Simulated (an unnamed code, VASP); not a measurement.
# Cross-check of ZrO2 (Cubic zirconia) between VASP and the unnamed code, part 3 of 3

Wanted: the spread between two codes on one cell, functional and k mesh. The cell is taken from a series of runs on this material, whose earlier steps may have relaxed, scaled, displaced or heated it; both programs get it as it stands.

VASP 6.6.1 and the unnamed code.

So far: Set-up; the unnamed code: zone-centre phonons, PBE, pair 1; VASP: zone-centre phonons, PBE, pair 1.

## 4. Comparison

Known differences besides the potentials themselves: fixed occupations in the unnamed code, narrow Gaussian smearing in VASP; the cutoff is 420 eV in the unnamed code and 600 eV in VASP. Total energies have different zeros and are not compared.

Both answers:

```tsv
quantity	unnamed code	VASP	difference
ε∞ xx	5.70	5.71	-0.06 %
ε∞ yy	5.70	5.71	-0.06 %
ε∞ zz	5.70	5.71	-0.06 %
Born charge of O1 (mean of the diagonal) (e)	-2.89	-2.89	0.00
Born charge of Zr3 (mean of the diagonal) (e)	5.78	5.78	0.00
optical mode 1 to 3 (cm⁻¹)	330.9	335.7	-1.42 %
optical mode 4 to 6 (cm⁻¹)	640.1	642.5	-0.38 %
```

Modes are paired by rising frequency, not by their patterns, so a pair may set unlike modes beside each other; they are those without the splitting of longitudinal modes.

## 5. VASP: zone-centre phonons, PBE, pair 2

Second derivatives magnify differences that forces hide, and they need a tight electronic threshold. The cell compared in this pair holds 30.80 Å³, against 30.13 Å³ for the pair before.

The input, INCAR:

```
SYSTEM = ZrO2
PREC = Accurate
ENCUT = 600
EDIFF = 1E-08
NELM = 120
ISMEAR = 0
SIGMA = 0.01
LREAL = .FALSE.
ALGO = Normal
GGA = PE
NBANDS = 18
LASPH = .TRUE.
LORBIT = 11
LWAVE = .FALSE.
LCHARG = .FALSE.
ISIF = 2
IBRION = 8
LEPSILON = .TRUE.
GGA_COMPAT = .FALSE.
EFERMI = MIDGAP
KPAR = 2
```

The input, POSCAR:

```
ZrO2
1.0
    0.0000000000      2.4878254918      2.4878254918
    2.4878254918      0.0000000000      2.4878254918
    2.4878254918      2.4878254918      0.0000000000
O Zr
2 1
Direct
    0.2500000000      0.2500000000      0.2500000000
    0.7500000000      0.7500000000      0.7500000000
    0.0000000000      0.0000000000      0.0000000000
```

The input, KPOINTS:

```
Automatic mesh
0
Gamma
8 8 8
0 0 0
```

PAW data sets: O and Zr_sv (PBE family, release 64).

Launch:

```console
$ mpirun -np 2 vasp_std
```

Numbers of over 12 decimals in the logs are rounded to 6 here.

The program printed:

```text
[... set-up lines as in an earlier step ...]
 entering main loop
       N       E                     dE             d eps       ncg     rms          rms(c)
DAV:   1     0.211561626952E+03    0.21156E+03   -0.15928E+04  1044   0.155E+03
DAV:   2    -0.243207342328E+02   -0.23588E+03   -0.22953E+03  1296   0.389E+02
DAV:   3    -0.342514572223E+02   -0.99307E+01   -0.98870E+01  1406   0.772E+01
DAV:   4    -0.345643400369E+02   -0.31288E+00   -0.31263E+00  1424   0.101E+01
[...]
DAV:  15    -0.283806442774E+02    0.18485E-07   -0.97641E-08  1322   0.287E-03    0.673E-04
DAV:  16    -0.283806442633E+02    0.14069E-07   -0.42388E-09   668   0.515E-04    0.362E-04
DAV:  17    -0.283806442633E+02   -0.30923E-10   -0.15504E-09   528   0.322E-04
   1 F= -.28380644E+02 E0= -.28380644E+02  d E =0.000000E+00
 Linear response reoptimize wavefunctions to high precision
DAV:   1    -0.283806442630E+02    0.35243E-09   -0.42617E-10   576   0.136E-04
DAV:   2    -0.283806442631E+02   -0.95497E-10   -0.19133E-10   528   0.704E-05
 Linear response G [H, r] |phi>, progress :
  Direction:   1
[...]
RMM:  17    -0.369645588057E+00    0.97062E-09   -0.96120E-08  8195   0.396E-05    0.104E-06
 first order change of Fermi-energy   0.60161E-04
 force on displaced ion       1 direction 1 : -13.528  -0.000  -0.000
 Born effective charge ion    1 direction 1 :  -2.884   0.000   0.000
 Linear response progress:
  Degree of freedom:   2/  2
       N       E                     dE             d eps       ncg     rms          rms(c)
RMM:   1    -0.723057887790E+00   -0.72306E+00    0.18798E+00  2650   0.122E+01
RMM:   2    -0.678392444620E+00    0.44665E-01   -0.95459E-02  3286   0.217E+00    0.216E-01
RMM:   3    -0.680414132153E+00   -0.20217E-02   -0.30719E-02  3852   0.646E-01    0.828E-02
RMM:   4    -0.682087566202E+00   -0.16734E-02   -0.93556E-03  4739   0.284E-01    0.441E-02
[...]
RMM:  15    -0.682382317495E+00   -0.22014E-07   -0.25492E-06  5045   0.505E-04    0.151E-04
RMM:  16    -0.682382332291E+00   -0.14796E-07   -0.20995E-06  5077   0.374E-04    0.160E-04
RMM:  17    -0.682382400811E+00   -0.68520E-07   -0.15142E-06  4615   0.302E-04    0.171E-04
 first order change of Fermi-energy  -0.56354E-04
 force on displaced ion       3 direction 1 :  -8.544   0.000   0.000
 Born effective charge ion    3 direction 1 :   5.768   0.000   0.000
 Born effective charges drift removed
 Linear response finished
```

Parts of OUTCAR (step 5):

```text
  Total        4.5437631      4.5437631      4.5437631      0.0000000      0.0000000      0.0000000
  in kB      236.3940414    236.3940414    236.3940414      0.0000000      0.0000000      0.0000000
  external PRESSURE =     236.3940414 kB  Pullay stress =       0.0000000 kB

 POSITION                                       TOTAL-FORCE (eV/Angst)
 -----------------------------------------------------------------------------------
      1.24391      1.24391      1.24391        -0.000000     -0.000000     -0.000000
      3.73174      3.73174      3.73174         0.000000      0.000000      0.000000
      0.00000      0.00000      0.00000         0.000000     -0.000000      0.000000
 -----------------------------------------------------------------------------------
    total drift:                                0.000000      0.000000      0.000000

 MACROSCOPIC STATIC DIELECTRIC TENSOR (including local field effects in DFT)
 ------------------------------------------------------
           5.720388    -0.000000     0.000000
           0.000000     5.720388     0.000000
          -0.000000     0.000000     5.720388
 ------------------------------------------------------

 MACROSCOPIC STATIC DIELECTRIC TENSOR IONIC CONTRIBUTION
 ------------------------------------------------------
          22.907009     0.000000     0.000000
           0.000000    22.907009     0.000000
           0.000000     0.000000    22.907009
 ------------------------------------------------------

[... 1 part as in an earlier step ...]

[... 1 further part left out ...]
```

## 6. The unnamed code: zone-centre phonons, PBE, pair 2

The same cell, functional and mesh now go to the unnamed code, which takes its cutoff from its data sets.

The cell is taken from a series of runs on this material, whose earlier steps may have relaxed, scaled, displaced or heated it; both programs get it as it stands.

The input, input.yaml:

```yaml
crystal:
  lattice:
    - [0.0, 2.4878254918, 2.4878254918]
    - [2.4878254918, 0.0, 2.4878254918]
    - [2.4878254918, 2.4878254918, 0.0]
  atoms:
    - { symbol: O, position: [0.25, 0.25, 0.25] }
    - { symbol: O, position: [0.75, 0.75, 0.75] }
    - { symbol: Zr, position: [0.0, 0.0, 0.0] }
kpoints:
  mp_grid: { grid: [8, 8, 8] }
hamiltonian:
  xc: pbe
  pseudopotentials: { kind: paw, paw: { folder: soft_1 } }
scf:
  occupations: { method: fixed }
output:
  eigenvalues: true
phonons:
  method: dfpt
  dielectric: true
  rigid_motions: translations
```

Launch:

```console
$ dft run input.yaml --threads 4 --pin off --max-ram 10240MiB --backend cpu --events-out ev --progress --plain --runs-dir out
```

The program printed:

```text
[...]
Crystal: 3 atoms, lattice volume = 30.796 Å³
Basis set: ecut = 420 eV, 609 PW (Γ), exchange–correlation on 48×48×48 points (8 copies of the dense FFT grid, shifted against one another)
Bands: 16, of which v1, the nominal top of the filled ones, is band 12 counted from 1 (11 counted from 0)
Symmetry: 48 space group operations
k-points: 95 of 512 (irreducible under 4 space group operations, time reversal used)
[...]
optical modes at Γ + LO–TO along q̂ = [1.0000, 0.0000, 0.0000]:
      ω (cm⁻¹)  modes    IR ((D/Å)²/amu)
[...]
optical modes at Γ + LO–TO along q̂ = [0.0000, 1.0000, 0.0000]:
      ω (cm⁻¹)  modes    IR ((D/Å)²/amu)
[...]
698.34      1            32.4172
  optical modes at Γ + LO–TO along q̂ = [0.0000, 0.0000, 1.0000]:
      ω (cm⁻¹)  modes    IR ((D/Å)²/amu)
        308.20      2            64.8344
        620.14      3             0.0000
        698.34      1            32.4172
[key lines of the parts left out:]
SCF converged after 9 iterations
Free energy (F): -5323.672032 eV
Fermi energy:    13.241864 eV
```

Wall time 4.1 s (4 threads of Intel Xeon Platinum 8581C at 2.30GHz (Emerald Rapids), shared host); peak memory 0.51 GiB.

## 7. Comparison

The two programs side by side:

```tsv
quantity	unnamed code	VASP	difference
ε∞ xx	5.72	5.72	-0.06 %
ε∞ yy	5.72	5.72	-0.06 %
ε∞ zz	5.72	5.72	-0.06 %
Born charge of O1 (mean of the diagonal) (e)	-2.88	-2.88	0.00
Born charge of Zr3 (mean of the diagonal) (e)	5.77	5.77	0.00
optical mode 1 to 3 (cm⁻¹)	308.2	312.9	-1.49 %
optical mode 4 to 6 (cm⁻¹)	620.1	622.4	-0.37 %
```

Modes are paired by rising frequency, not by their patterns, so a pair may set unlike modes beside each other; they are those without the splitting of longitudinal modes.

## 8. VASP: zone-centre phonons, PBE, pair 3

Second derivatives magnify differences that forces hide, and they need a tight electronic threshold. The cell compared in this pair holds 31.47 Å³, against 30.80 Å³ for the pair before.

INCAR is that of step 5.

The input, POSCAR:

```
ZrO2
1.0
    0.0000000000      2.5057241323      2.5057241323
    2.5057241323      0.0000000000      2.5057241323
    2.5057241323      2.5057241323      0.0000000000
O Zr
2 1
Direct
    0.2500000000      0.2500000000      0.2500000000
    0.7500000000      0.7500000000      0.7500000000
    0.0000000000      0.0000000000      0.0000000000
```

KPOINTS is that of step 5.

Launch:

```console
$ mpirun -np 2 vasp_std
```

The program printed:

```text
[... set-up lines as in an earlier step ...]
 entering main loop
       N       E                     dE             d eps       ncg     rms          rms(c)
DAV:   1     0.204564202598E+03    0.20456E+03   -0.15907E+04  1044   0.155E+03
DAV:   2    -0.244643292982E+02   -0.22903E+03   -0.22164E+03  1286   0.380E+02
DAV:   3    -0.344511319344E+02   -0.99868E+01   -0.99446E+01  1494   0.768E+01
DAV:   4    -0.346942676764E+02   -0.24314E+00   -0.24301E+00  1366   0.946E+00
[...]
DAV:  15    -0.284670576201E+02    0.51932E-08   -0.10972E-07  1308   0.299E-03    0.650E-04
DAV:  16    -0.284670576043E+02    0.15872E-07   -0.55788E-09   718   0.578E-04    0.359E-04
DAV:  17    -0.284670576079E+02   -0.35848E-08   -0.15847E-09   530   0.333E-04
   1 F= -.28467058E+02 E0= -.28467058E+02  d E =0.000000E+00
 Linear response reoptimize wavefunctions to high precision
DAV:   1    -0.284670576071E+02    0.75579E-09   -0.48737E-10   634   0.146E-04
DAV:   2    -0.284670576070E+02    0.79126E-10   -0.18174E-10   528   0.720E-05
 Linear response G [H, r] |phi>, progress :
  Direction:   1
[...]
RMM:  17    -0.369468960366E+00   -0.47693E-08   -0.35169E-09  7937   0.200E-05    0.792E-07
 first order change of Fermi-energy   0.59232E-04
 force on displaced ion       1 direction 1 : -12.516  -0.000  -0.000
 Born effective charge ion    1 direction 1 :  -2.881   0.000   0.000
 Linear response progress:
  Degree of freedom:   2/  2
       N       E                     dE             d eps       ncg     rms          rms(c)
RMM:   1    -0.723908310651E+00   -0.72391E+00    0.18612E+00  2647   0.122E+01
RMM:   2    -0.680236400754E+00    0.43672E-01   -0.94842E-02  3283   0.216E+00    0.212E-01
RMM:   3    -0.682115473568E+00   -0.18791E-02   -0.30835E-02  3829   0.647E-01    0.812E-02
RMM:   4    -0.683788800256E+00   -0.16733E-02   -0.95121E-03  4743   0.284E-01    0.449E-02
[...]
RMM:  28    -0.684098794928E+00    0.28536E-10   -0.12120E-07  2818   0.225E-05    0.607E-06
RMM:  29    -0.684098797081E+00   -0.21533E-08   -0.10448E-07  2745   0.184E-05    0.664E-06
RMM:  30    -0.684098798177E+00   -0.10964E-08   -0.79457E-08  2674   0.152E-05    0.708E-06
 first order change of Fermi-energy  -0.73977E-04
 force on displaced ion       3 direction 1 :  -7.317   0.000   0.000
 Born effective charge ion    3 direction 1 :   5.762   0.000   0.000
 Born effective charges drift removed
 Linear response finished
```

From OUTCAR (step 8):

```text
  Total        3.2966653      3.2966653      3.2966653      0.0000000      0.0000000      0.0000000
  in kB      167.8632684    167.8632684    167.8632684      0.0000000      0.0000000      0.0000000
  external PRESSURE =     167.8632684 kB  Pullay stress =       0.0000000 kB

 POSITION                                       TOTAL-FORCE (eV/Angst)
 -----------------------------------------------------------------------------------
      1.25286      1.25286      1.25286         0.000000      0.000000      0.000000
      3.75859      3.75859      3.75859        -0.000000     -0.000000     -0.000000
      0.00000      0.00000      0.00000        -0.000000     -0.000000      0.000000
 -----------------------------------------------------------------------------------
    total drift:                                0.000000      0.000000      0.000000

 MACROSCOPIC STATIC DIELECTRIC TENSOR (including local field effects in DFT)
 ------------------------------------------------------
           5.739122     0.000000     0.000000
           0.000000     5.739122    -0.000000
           0.000000    -0.000000     5.739122
 ------------------------------------------------------

 MACROSCOPIC STATIC DIELECTRIC TENSOR IONIC CONTRIBUTION
 ------------------------------------------------------
          26.108496    -0.000000    -0.000000
          -0.000000    26.108496    -0.000000
          -0.000000    -0.000000    26.108496
 ------------------------------------------------------

[... 1 part as in an earlier step ...]

[... 1 further part left out ...]
```

## 9. The unnamed code: zone-centre phonons, PBE, pair 3

The same cell, functional and mesh now go to the unnamed code, which takes its cutoff from its data sets.

The cell is taken from a series of runs on this material, whose earlier steps may have relaxed, scaled, displaced or heated it; both programs get it as it stands.

input.yaml, the sections that differ from step 6:

```yaml
crystal:
  lattice:
    - [0.0, 2.5057241323, 2.5057241323]
    - [2.5057241323, 0.0, 2.5057241323]
    - [2.5057241323, 2.5057241323, 0.0]
  atoms:
    - { symbol: O, position: [0.25, 0.25, 0.25] }
    - { symbol: O, position: [0.75, 0.75, 0.75] }
    - { symbol: Zr, position: [0.0, 0.0, 0.0] }
# kpoints, hamiltonian, scf, output, phonons: as in step 6
```

Launch:

```console
$ dft run input.yaml --threads 4 --pin off --max-ram 10240MiB --backend cpu --events-out ev --progress --plain --runs-dir out
```

The program printed:

```text
[...]
Crystal: 3 atoms, lattice volume = 31.465 Å³
Basis set: ecut = 420 eV, 609 PW (Γ), exchange–correlation on 48×48×48 points (8 copies of the dense FFT grid, shifted against one another)
Bands: 16, of which v1, the nominal top of the filled ones, is band 12 counted from 1 (11 counted from 0)
Symmetry: 48 space group operations
k-points: 95 of 512 (irreducible under 4 space group operations, time reversal used)
[...]
optical modes at Γ + LO–TO along q̂ = [1.0000, 0.0000, 0.0000]:
      ω (cm⁻¹)  modes    IR ((D/Å)²/amu)
[...]
optical modes at Γ + LO–TO along q̂ = [0.0000, 1.0000, 0.0000]:
      ω (cm⁻¹)  modes    IR ((D/Å)²/amu)
[...]
681.00      1            32.3440
  optical modes at Γ + LO–TO along q̂ = [0.0000, 0.0000, 1.0000]:
      ω (cm⁻¹)  modes    IR ((D/Å)²/amu)
        285.58      2            64.6879
        601.05      3             0.0000
        681.00      1            32.3440
[key lines of the parts left out:]
SCF converged after 9 iterations
Free energy (F): -5323.755407 eV
Fermi energy:    12.874337 eV
```

It took 3.6 s on 4 threads of Intel Xeon Platinum 8581C at 2.30GHz (Emerald Rapids), shared host; peak memory 0.54 GiB.

## 10. Side by side

The two programs side by side:

```tsv
quantity	unnamed code	VASP	difference
ε∞ xx	5.74	5.74	-0.05 %
ε∞ yy	5.74	5.74	-0.05 %
ε∞ zz	5.74	5.74	-0.05 %
Born charge of O1 (mean of the diagonal) (e)	-2.88	-2.88	0.00
Born charge of Zr3 (mean of the diagonal) (e)	5.76	5.76	0.00
optical mode 1 to 3 (cm⁻¹)	285.6	289.6	-1.40 %
optical mode 4 to 6 (cm⁻¹)	601.0	602.8	-0.29 %
```

Modes are paired by rising frequency, not by their patterns, so a pair may set unlike modes beside each other; they are those without the splitting of longitudinal modes.

## 11. Outcome

```
r.m.s. difference of the optical zone-centre modes, each program's sorted by frequency (zone-centre phonons, PBE, pair 1) : 3.8 cm⁻¹
difference in optical mode 1 to 3 (zone-centre phonons, PBE, pair 1)                                                      : -1.4 %
r.m.s. difference of the optical zone-centre modes, each program's sorted by frequency (zone-centre phonons, PBE, pair 2) : 3.7 cm⁻¹
difference in optical mode 1 to 3 (zone-centre phonons, PBE, pair 2)                                                      : -1.5 %
r.m.s. difference of the optical zone-centre modes, each program's sorted by frequency (zone-centre phonons, PBE, pair 3) : 3.1 cm⁻¹
difference in optical mode 1 to 3 (zone-centre phonons, PBE, pair 3)                                                      : -1.4 %
```

In words: The r.m.s. difference of the optical zone-centre modes, each program's sorted by frequency is 3.8 cm⁻¹ (zone-centre phonons, PBE, pair 1). Among the rows given in per cent, the largest difference of the zone-centre phonons, PBE, pair 1 pair is in optical mode 1 to 3, -1.4 %. Among the rows given in per cent, the largest difference of the zone-centre phonons, PBE, pair 2 pair is in optical mode 1 to 3, -1.5 %. Among the rows given in per cent, the largest difference of the zone-centre phonons, PBE, pair 3 pair is in optical mode 1 to 3, -1.4 %. 2 further pairs of this series are not shown here. Such differences can come from data sets, numerical settings and the points named under the comparisons, not from the functional's error against experiment.

[Lines on the potential files, build, host, timing and source positions are cut from VASP's logs without a mark.]

[Logs are printed without paths, hosts, clocks, repeated set-up lines and the standing remarks that a program may print on its own settings, such as how far it seeks lower states.]

[Hosts, paths, dates, database ids (printed as entryN), source tags and the programs' standing remarks are cut or masked in the printed files.]

[VASP runs that did not converge can be left out without a line of their own.]
